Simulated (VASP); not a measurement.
# Lattice of CrB2 across functionals and dispersion corrections, part 6 of 8

Aim: relax CrB2 at several levels and hold each cell against experiment. The start is a cell from a database of measured crystal structures.

VASP 6.6.1, plane waves and PAW; the level of theory is named at each step.

So far. Step 6 (The orders side by side): The session goes on in the lowest magnetic state found: antiferromagnetic, q = (0, 0, 1/2). The next one lies 8.0 meV an atom higher. The search used LDA + U; the runs below name their own level. Step 7 (Relaxation with LDA): It ends with forces that vanish by symmetry and a pressure of -0.13 GPa. The volume lies -8.2 % from that of the database's start, which holds the thermal and zero-point expansion of its experiment. LDA is known to overbind.

### Step 8. Relaxation with PBEsol

This step: PBEsol, spin-polarised from an antiferromagnetic start; plane waves and PAW (Cr_pv, B) (VASP 6.6.1).

PBEsol restores the gradient expansion of exchange and is tuned for the cells of solids.

The input, INCAR:

```
SYSTEM = CrB2
PREC = Accurate
ENCUT = 520
EDIFF = 1E-06
NELM = 100
ISMEAR = -1
SIGMA = 0.05
LREAL = .FALSE.
ALGO = Normal
GGA = PS
NBANDS = 27
ISPIN = 2
MAGMOM = 2.76 -2.76 0 0 0 0
LASPH = .TRUE.
LMAXMIX = 4
LORBIT = 11
LWAVE = .FALSE.
LCHARG = .FALSE.
KPAR = 8
IBRION = 2
NSW = 60
ISIF = 3
EDIFFG = -0.01
```

The input, POSCAR:

```
CrB2
1.0
    2.9700000000      0.0000000000      0.0000000000
   -1.4850000000      2.5720954492      0.0000000000
    0.0000000000      0.0000000000      6.1400000000
Cr B
2 4
Direct
    0.0000000000      0.0000000000      0.0000000000
    0.0000000000      0.0000000000      0.5000000000
    0.3333333333      0.6666666667      0.2500000000
    0.3333333333      0.6666666667      0.7500000000
    0.6666666667      0.3333333333      0.2500000000
    0.6666666667      0.3333333333      0.7500000000
```

The input, KPOINTS:

```
Automatic mesh
0
Gamma
10 10 5
0 0 0
```

Potentials, in the order of the species: Cr_pv and B (PBE family, release 64).

The run is started by

```
$ mpirun -np 8 vasp_std
```

Output:

```text
[banner, memory and clock lines left out]
running    8 mpi-ranks, on    1 nodes
 distrk:  each k-point on    1 cores,    8 groups
 distr:  one band on    1 cores,    1 groups

 POSCAR found type information on POSCAR CrB
 POSCAR found :  2 types and       6 ions
 [... a notice as in an earlier step ...]

 [... a notice as in an earlier step ...]

 LDA part: xc-table for (Slater+PW92), standard interpolation
 POSCAR, INCAR and KPOINTS ok, starting setup
 FFT: planning ... GRIDC
 FFT: planning ... GRID_SOFT
 FFT: planning ... GRID
 WAVECAR not read
 entering main loop
       N       E                     dE             d eps       ncg     rms          rms(c)
DAV:   1     0.341794044469E+03    0.34179E+03   -0.18785E+04  4544   0.146E+03
DAV:   2    -0.398697285580E+02   -0.38166E+03   -0.36751E+03  4548   0.433E+02
DAV:   3    -0.615731773580E+02   -0.21703E+02   -0.21126E+02  5412   0.106E+02
DAV:   4    -0.621446123943E+02   -0.57144E+00   -0.56120E+00  5405   0.152E+01
DAV:   5    -0.621599869276E+02   -0.15375E-01   -0.15301E-01  5967   0.237E+00    0.352E+01
DAV:   6    -0.583362877029E+02    0.38237E+01   -0.14371E+02  5407   0.966E+01    0.280E+01
DAV:   7    -0.510907978543E+02    0.72455E+01   -0.70855E+01  5022   0.751E+01    0.817E+00
DAV:   8    -0.507785635361E+02    0.31223E+00   -0.31187E+00  5052   0.126E+01    0.260E+00
DAV:   9    -0.507431345902E+02    0.35429E-01   -0.23145E-01  5638   0.319E+00    0.118E+00
DAV:  10    -0.507474498025E+02   -0.43152E-02   -0.21557E-02  5871   0.967E-01    0.668E-01
DAV:  11    -0.507483303339E+02   -0.88053E-03   -0.75543E-03  6331   0.497E-01    0.441E-01
DAV:  12    -0.507495003567E+02   -0.11700E-02   -0.83208E-03  6183   0.462E-01    0.321E-01
DAV:  13    -0.507507077060E+02   -0.12073E-02   -0.50730E-03  6400   0.297E-01    0.254E-01
DAV:  14    -0.507525440037E+02   -0.18363E-02   -0.37441E-02  6287   0.872E-01    0.966E-02
DAV:  15    -0.507526734605E+02   -0.12946E-03   -0.25903E-03  5769   0.260E-01    0.513E-02
DAV:  16    -0.507526864936E+02   -0.13033E-04   -0.10541E-04  5270   0.822E-02    0.212E-02
DAV:  17    -0.507526859396E+02    0.55402E-06   -0.51513E-05  6125   0.393E-02    0.999E-03
DAV:  18    -0.507526862869E+02   -0.34732E-06   -0.72580E-06  4667   0.174E-02
   1 F= -.50752686E+02 E0= -.50725530E+02  d E =-.507527E+02  mag=    -0.0000
 curvature:   0.00 expect dE= 0.000E+00 dE for cont linesearch  0.000E+00
 trial: gam= 0.00000 g(F)=  0.679E-50 g(S)=  0.354E+00 ort = 0.000E+00 (trialstep = 0.100E+01)
 search vector abs. value=  0.354E+00
 bond charge predicted
       N       E                     dE             d eps       ncg     rms          rms(c)
DAV:   1    -0.535151594362E+02   -0.27625E+01   -0.51176E+01  4664   0.752E+01    0.169E+01
DAV:   2    -0.522294832708E+02    0.12857E+01   -0.20689E+01  4814   0.477E+01    0.106E+01
DAV:   3    -0.510403554069E+02    0.11891E+01   -0.53803E+00  4854   0.254E+01    0.365E+00
DAV:   4    -0.509211216562E+02    0.11923E+00   -0.50971E-01  4991   0.587E+00    0.114E+00
DAV:   5    -0.509143144356E+02    0.68072E-02   -0.21929E-02  5882   0.127E+00    0.648E-01
DAV:   6    -0.509127786501E+02    0.15358E-02   -0.10356E-02  5379   0.840E-01    0.281E-01
DAV:   7    -0.509124106672E+02    0.36798E-03   -0.16239E-03  5747   0.323E-01    0.117E-01
DAV:   8    -0.509124896799E+02   -0.79013E-04   -0.49450E-04  6094   0.131E-01    0.788E-02
DAV:   9    -0.509125478623E+02   -0.58182E-04   -0.19781E-04  6225   0.732E-02    0.570E-02
DAV:  10    -0.509126139209E+02   -0.66059E-04   -0.52002E-04  6296   0.101E-01    0.321E-02
DAV:  11    -0.509126315620E+02   -0.17641E-04   -0.23271E-04  6216   0.674E-02    0.100E-02
DAV:  12    -0.509126327312E+02   -0.11693E-05   -0.16080E-05  4811   0.210E-02    0.482E-03
DAV:  13    -0.509126329049E+02   -0.17363E-06   -0.13858E-06  2910   0.611E-03
   2 F= -.50912633E+02 E0= -.50890023E+02  d E =-.159947E+00  mag=    -0.0000
[...]
3 F= -.50916226E+02 E0= -.50892915E+02  d E =-.163540E+00  mag=    -0.0000
[...]
4 F= -.50960409E+02 E0= -.50940026E+02  d E =-.441830E-01  mag=     0.0000
[...]
5 F= -.50960479E+02 E0= -.50940030E+02  d E =-.442530E-01  mag=    -0.0000
[...]
6 F= -.50960467E+02 E0= -.50939972E+02  d E =-.442407E-01  mag=     0.0000
[...]
7 F= -.50960472E+02 E0= -.50939859E+02  d E =-.565509E-05  mag=    -0.0000
 trial-energy change:   -0.000006  1 .order   -0.000031   -0.000278    0.000217
 step:   0.4688(harm=  0.5428)  dis= 0.00000  next Energy=   -50.960531 (dE=-0.647E-04)
 bond charge predicted
       N       E                     dE             d eps       ncg     rms          rms(c)
DAV:   1    -0.509613043234E+02   -0.83137E-03   -0.14474E-02  4668   0.132E+00    0.288E-01
DAV:   2    -0.509610722048E+02    0.23212E-03   -0.73489E-03  4949   0.915E-01    0.209E-01
DAV:   3    -0.509605526439E+02    0.51956E-03   -0.16551E-03  4943   0.443E-01    0.510E-02
DAV:   4    -0.509605344410E+02    0.18203E-04   -0.10026E-04  4638   0.524E-02    0.278E-02
DAV:   5    -0.509605285105E+02    0.59305E-05   -0.14835E-05  5304   0.398E-02    0.849E-03
DAV:   6    -0.509605283733E+02    0.13721E-06   -0.12262E-06  2640   0.822E-03
   8 F= -.50960528E+02 E0= -.50939978E+02  d E =-.616761E-04  mag=    -0.0000
 curvature:  -0.36 expect dE=-0.204E-04 dE for cont linesearch -0.148E-05
 trial: gam=-0.16620 g(F)=  0.216E-48 g(S)=  0.570E-04 ort = 0.403E-04 (trialstep = 0.866E+00)
 search vector abs. value=  0.545E-04
 reached required accuracy - stopping structural energy minimisation
```

Run time: 2.3 min. Hardware: 8 MPI ranks of AMD EPYC 7R43, shared host; peak memory 1.8 GiB.

Parts of OUTCAR (step 8):

```text
   NELECT =      36.0000    total number of electrons

 E-fermi :  11.0968

 spin component 1
 k-point     1 :       0.0000    0.0000    0.0000
  band No.  band energies     occupation
    ...
     17       9.7402      1.00000
     18       9.8289      1.00000
     19       9.8289      1.00000
     20      11.0045      0.86364
     21      11.0045      0.86364
     22      11.7925      0.00000
     23      14.0056      0.00000
     24      14.0056      0.00000
     25      15.7668      0.00000
     26      15.7668      0.00000
    ...

 k-point     2 :       0.1000    0.0000    0.0000
  band No.  band energies     occupation
    ...
     15       8.7486      1.00000
     16       9.3796      1.00000
     17       9.8735      1.00000
     18      10.6655      0.99982
     19      10.6876      0.99972
     20      11.1622      0.21271
     21      11.6242      0.00003
     22      11.8123      0.00000
     23      13.1013      0.00000
     24      13.1728      0.00000
    ...

  Total        0.0594142      0.0594142     -0.0054070      0.0000000     -0.0000000     -0.0000000
  in kB        2.1426358      2.1426358     -0.1949914      0.0000000     -0.0000000     -0.0000000
  external PRESSURE =       1.3634268 kB  Pullay stress =       0.0000000 kB

 POSITION                                       TOTAL-FORCE (eV/Angst)
 -----------------------------------------------------------------------------------
      0.00000      0.00000      0.00000        -0.000000     -0.000000     -0.000000
      0.00000     -0.00000      2.87770        -0.000000     -0.000000     -0.000000
     -0.00000      1.72370      1.43885        -0.000000      0.000000      0.000000
     -0.00000      1.72370      4.31655        -0.000000      0.000000      0.000000
      1.49277      0.86185      1.43885         0.000000      0.000000     -0.000000
      1.49277      0.86185      4.31655         0.000000     -0.000000     -0.000000
 -----------------------------------------------------------------------------------
    total drift:                               -0.000000      0.000000      0.000000

  FREE ENERGIE OF THE ION-ELECTRON SYSTEM (eV)
  ---------------------------------------------------
  free  energy   TOTEN  =       -50.9605283733 eV

  energy  without entropy=      -50.9194279734  energy(sigma->0) =      -50.93997817

 magnetization (x)
# of ion       s       p       d       tot
------------------------------------------
    1        0.008   0.009   1.096   1.112
    2       -0.008  -0.009  -1.096  -1.112
    3        0.000   0.000   0.000   0.000
    4        0.000   0.000   0.000   0.000
    5        0.000   0.000   0.000   0.000
    6        0.000   0.000   0.000   0.000
--------------------------------------------------
tot          0.000   0.000   0.000   0.000

[... 8 parts as in an earlier step ...]

[... 10 further parts left out ...]
```

CONTCAR:

```
CrB2
   1.00000000000000
     2.9855425666147180   -0.0000000000000000   -0.0000000000000000
    -1.4927712833073590    2.5855557067277677    0.0000000000000000
     0.0000000000000000   -0.0000000000000000    5.7553970018388139
  Cr              B
     2     4
Direct
     0.0000000000000000    0.0000000000000000    0.0000000000000000
     0.0000000000000000    0.0000000000000000    0.5000000000000000
     0.3333333332999970    0.6666666667000030    0.2500000000000000
     0.3333333332999970    0.6666666667000030    0.7500000000000000
     0.6666666667000030    0.3333333332999970    0.2500000000000000
     0.6666666667000030    0.3333333332999970    0.7500000000000000
```

The magnetic order is the lowest of the few collinear ones that converged above; longer or canted patterns were not tried. The cell is doubled for it, so bands and modes from the zone boundary of the chemical cell fold onto Γ and the labels are those of the larger cell. The PAW data sets were made with PBE, which is usual practice but a small mismatch for other functionals.

Step by step:

```csv
step,energy less that of the first step (eV),largest force (eV/Å),pressure (GPa),volume (Å³)
1,0.0000,0.0000,-10.26,46.90
2,-0.1599,0.0000,7.02,43.56
3,-0.1635,0.0000,4.48,43.97
4,-0.2077,0.0000,0.18,44.40
5,-0.2078,0.0000,0.31,44.38
6,-0.2078,0.0000,0.43,44.38
7,-0.2078,0.0000,-0.21,44.48
8,-0.2078,0.0000,0.14,44.43
```

```csv
cell as run,before,after,change
a (Å),2.970,2.986,+0.5 %
b (Å),2.970,2.986,+0.5 %
c (Å),6.140,5.755,-6.3 %
volume (Å³/atom),7.82,7.40,-5.3 %
```

Final coordinates:

```cif
data_structure
_symmetry_space_group_name_H-M 'P 1'
_symmetry_Int_Tables_number 1
_cell_length_a 2.9855
_cell_length_b 2.9855
_cell_length_c 5.7554
_cell_angle_alpha 90.000
_cell_angle_beta 90.000
_cell_angle_gamma 120.000
_cell_volume 44.43
loop_
_atom_site_label
_atom_site_type_symbol
_atom_site_fract_x
_atom_site_fract_y
_atom_site_fract_z
_atom_site_occupancy
Cr1 Cr 0.00000 0.00000 0.00000 1
Cr2 Cr 0.00000 0.00000 0.50000 1
B3 B 0.33333 0.66667 0.25000 1
B4 B 0.33333 0.66667 0.75000 1
B5 B 0.66667 0.33333 0.25000 1
B6 B 0.66667 0.33333 0.75000 1
```

Numbers from this step:

```
free energy (TOTEN)             : -50.9605 eV
energy at zero smearing         : -50.9400 eV
Fermi energy                    : 11.10 eV
pressure                        : 0.1363 GPa
SCF cycles over all ionic steps : 74
```

Spin moment in the PAW sphere by atom:

```csv
atom,spin moment in the PAW sphere (μB)
Cr1,1.11
Cr2,-1.11
B3,0.00
B4,0.00
B5,0.00
B6,0.00
```

It ends at 7.405 Å³/atom, -5.3 % from the start, with 0.14 GPa left. The conventional cell has a = 2.986 and c = 2.878 Å. The largest moment is 1.11 μB.

### Step 9. Relaxation with r2SCAN

This step: r2SCAN, spin-polarised from an antiferromagnetic start; plane waves and PAW (Cr_pv, B) (VASP 6.6.1).

r2SCAN adds the kinetic-energy density, costs more than a GGA and is run with LASPH.

INCAR: that of step 8 with these lines changed.

```diff
@@ -9,3 +9,4 @@
 ALGO = Normal
-GGA = PS
+METAGGA = R2SCAN
+LASPH = .TRUE.
 NBANDS = 27
@@ -13,3 +14,2 @@
 MAGMOM = 2.76 -2.76 0 0 0 0
-LASPH = .TRUE.
 LMAXMIX = 4
```

POSCAR is that of step 8.

KPOINTS is that of step 8.

The run is started by

```
$ mpirun -np 8 vasp_std
```

Output:

```text
[banner, memory and clock lines left out]
running    8 mpi-ranks, on    1 nodes
[...]
[... a notice as in an earlier step ...]

 [... a notice as in an earlier step ...]

 LDA part: xc-table for (None), standard interpolation
 POSCAR, INCAR and KPOINTS ok, starting setup
[...]
entering main loop
       N       E                     dE             d eps       ncg     rms          rms(c)
DAV:   1     0.339728503948E+03    0.33973E+03   -0.19336E+04  4544   0.150E+03
DAV:   2    -0.551094196640E+02   -0.39484E+03   -0.38078E+03  4542   0.448E+02
DAV:   3    -0.773567856634E+02   -0.22247E+02   -0.21654E+02  5473   0.110E+02
DAV:   4    -0.779240060368E+02   -0.56722E+00   -0.56150E+00  5502   0.158E+01
[...]
DAV:  17    -0.614942825508E+02    0.44649E-05   -0.57715E-06  5562   0.175E-02    0.857E-03
DAV:  18    -0.614942850635E+02   -0.25127E-05   -0.60005E-07  2910   0.581E-03    0.583E-03
DAV:  19    -0.614942843128E+02    0.75064E-06   -0.54046E-07  2868   0.508E-03
   1 F= -.61494284E+02 E0= -.61482518E+02  d E =-.614943E+02  mag=    -0.0000
[... from here on, the cycles between the ionic steps are left out ...]
   2 F= -.61527064E+02 E0= -.61516910E+02  d E =-.327796E-01  mag=    -0.0000
   3 F= -.61535773E+02 E0= -.61525162E+02  d E =-.414890E-01  mag=     0.0000
   4 F= -.61542343E+02 E0= -.61531949E+02  d E =-.656989E-02  mag=     0.0000
   5 F= -.61542423E+02 E0= -.61532051E+02  d E =-.664931E-02  mag=    -0.0000
[...]
reached required accuracy - stopping structural energy minimisation
```

The job ended after 7.3 min (8 MPI ranks; peak memory 1.9 GiB).

OUTCAR, selected parts (step 9):

```text
  Total        0.0102286      0.0102286      0.0048490      0.0000000      0.0000000      0.0000000
  in kB        0.3465389      0.3465389      0.1642796      0.0000000      0.0000000      0.0000000
  external PRESSURE =       0.2857858 kB  Pullay stress =       0.0000000 kB

 POSITION                                       TOTAL-FORCE (eV/Angst)
 -----------------------------------------------------------------------------------
      0.00000     -0.00000     -0.00000         0.000000     -0.000000     -0.000000
      0.00000      0.00000      3.01251         0.000000     -0.000000      0.000000
     -0.00000      1.73813      1.50626         0.000000      0.000000      0.000000
     -0.00000      1.73813      4.51877         0.000000     -0.000000      0.000000
      1.50526      0.86907      1.50626        -0.000000      0.000000     -0.000000
      1.50526      0.86907      4.51877        -0.000000     -0.000000     -0.000000
 -----------------------------------------------------------------------------------
    total drift:                               -0.000000      0.000000      0.000000

  FREE ENERGIE OF THE ION-ELECTRON SYSTEM (eV)
  ---------------------------------------------------
  free  energy   TOTEN  =       -61.5424225830 eV

  energy  without entropy=      -61.5216785786  energy(sigma->0) =      -61.53205058

 magnetization (x)
# of ion       s       p       d       tot
------------------------------------------
    1        0.041   0.023   2.260   2.325
    2       -0.041  -0.023  -2.260  -2.325
    3        0.000   0.000   0.000   0.000
    4        0.000   0.000   0.000   0.000
    5        0.000   0.000   0.000   0.000
    6        0.000   0.000   0.000   0.000
--------------------------------------------------
tot         -0.000   0.000  -0.000  -0.000

[... 2 parts as in an earlier step ...]

[... 2 further parts left out ...]
[key lines of the parts left out:]
E-fermi :  10.0263
```

SCAN-type functionals tend to overstate the moments of itinerant magnets.

Relaxation path:

```csv
step,energy less that of the first step (eV),largest force (eV/Å),pressure (GPa),volume (Å³)
1,0.0000,0.0000,4.27,46.90
2,-0.0328,0.0000,-4.75,48.31
3,-0.0415,0.0000,-2.02,47.86
4,-0.0481,0.0000,-0.22,47.35
5,-0.0481,0.0000,0.03,47.29
```

```csv
cell as run,before,after,change
a (Å),2.970,3.011,+1.4 %
b (Å),2.970,3.011,+1.4 %
c (Å),6.140,6.025,-1.9 %
volume (Å³/atom),7.82,7.88,+0.8 %
```

Final coordinates:

```xyz
6
Lattice="3.0105 0.0000 0.0000 -1.5053 2.6072 0.0000 0.0000 0.0000 6.0250" Properties=species:S:1:pos:R:3 pbc="T T T"
Cr    0.0000    0.0000    0.0000
Cr    0.0000    0.0000    3.0125
B     0.0000    1.7381    1.5063
B     0.0000    1.7381    4.5188
B     1.5053    0.8691    1.5063
B     1.5053    0.8691    4.5188
```

It ends at 7.882 Å³/atom, +0.8 % from the start, with 0.03 GPa left. The conventional cell has a = 3.011 and c = 3.013 Å. The largest moment is 2.33 μB.

[end of part 6 of 8]

[Lines on the potential files, build, host, timing and source positions are cut from VASP's logs without a mark.]

[Logs are printed without paths, hosts, clocks, repeated set-up lines and the standing remarks that a program may print on its own settings, such as how far it seeks lower states.]

[Hosts, paths, dates, database ids (printed as entryN), source tags and the programs' standing remarks are cut or masked in the printed files.]

[A measured line is paired with the nearest computed mode of its activity, which favours agreement.]

[In band tables of VASP the shares of atoms and orbitals are scaled to a sum of 1 inside the atoms' spheres.]
